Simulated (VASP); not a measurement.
Write the native input for VASP 6.6.1 that does the following.

* Task: single point
* Functional: PBE
* Potentials or basis: VASP PAW PBE potentials, release 64 (Zr_sv_GW, Ti_sv_GW, N_GW)
* Cutoff: 450 eV
* k mesh: 4 × 4 × 3
* Occupations: gaussian, width 0.02 eV
* Spin: no spin polarisation
* Further INCAR settings: ALGO = Fast; EDIFF = 1e-06

The structure of ZrTiN2 lies in POSCAR:

```
ZrTiN2
1.0
    3.1587430000      0.0000000000      0.0000000000
    0.0000000000      3.1587430000      0.0000000000
    0.0000000000      0.0000000000      4.4596630000
Zr Ti N
1 1 2
Direct
    0.0000000000      0.0000000000      0.0000000000
    0.5000000000      0.5000000000      0.5000000000
    0.5000000000      0.5000000000      0.0000000000
    0.0000000000      0.0000000000      0.5000000000
```

The cell comes from a database or a generator and needn't be the stable form of this composition.

The input as run:

INCAR

```
SYSTEM = ZrTiN2
ALGO = Fast ; EDIFF = 1E-6
ENCUT = 450 ; GGA = PE
ISIF = 2 ; ISMEAR = 0
LASPH = .TRUE. ; LCHARG = .FALSE.
LREAL = .FALSE. ; LWAVE = .FALSE.
NELM = 100 ; PREC = Accurate
SIGMA = 0.02
```

KPOINTS

```
k-points
0
G
  4 4 3
  0 0 0
```

Potentials or basis: VASP PAW PBE potentials, release 64 (Zr_sv_GW, Ti_sv_GW, N_GW).

Command:

```console
$ cat potpaw_PBE.64/Zr_sv_GW/POTCAR potpaw_PBE.64/Ti_sv_GW/POTCAR potpaw_PBE.64/N_GW/POTCAR > POTCAR
$ mpirun -np 1 vasp_std > vasp.out
```

Results of the run:

The band gap on the k mesh is none (metal or under the smearing width).

Caveat: the k mesh is coarse (spacing up to 0.50 Å⁻¹), so the values aren't converged.

It took 35 s on 1 thread of Intel(R) Xeon(R) Platinum 8488C (Sapphire Rapids), on a shared host, peak memory 0.15 GiB.
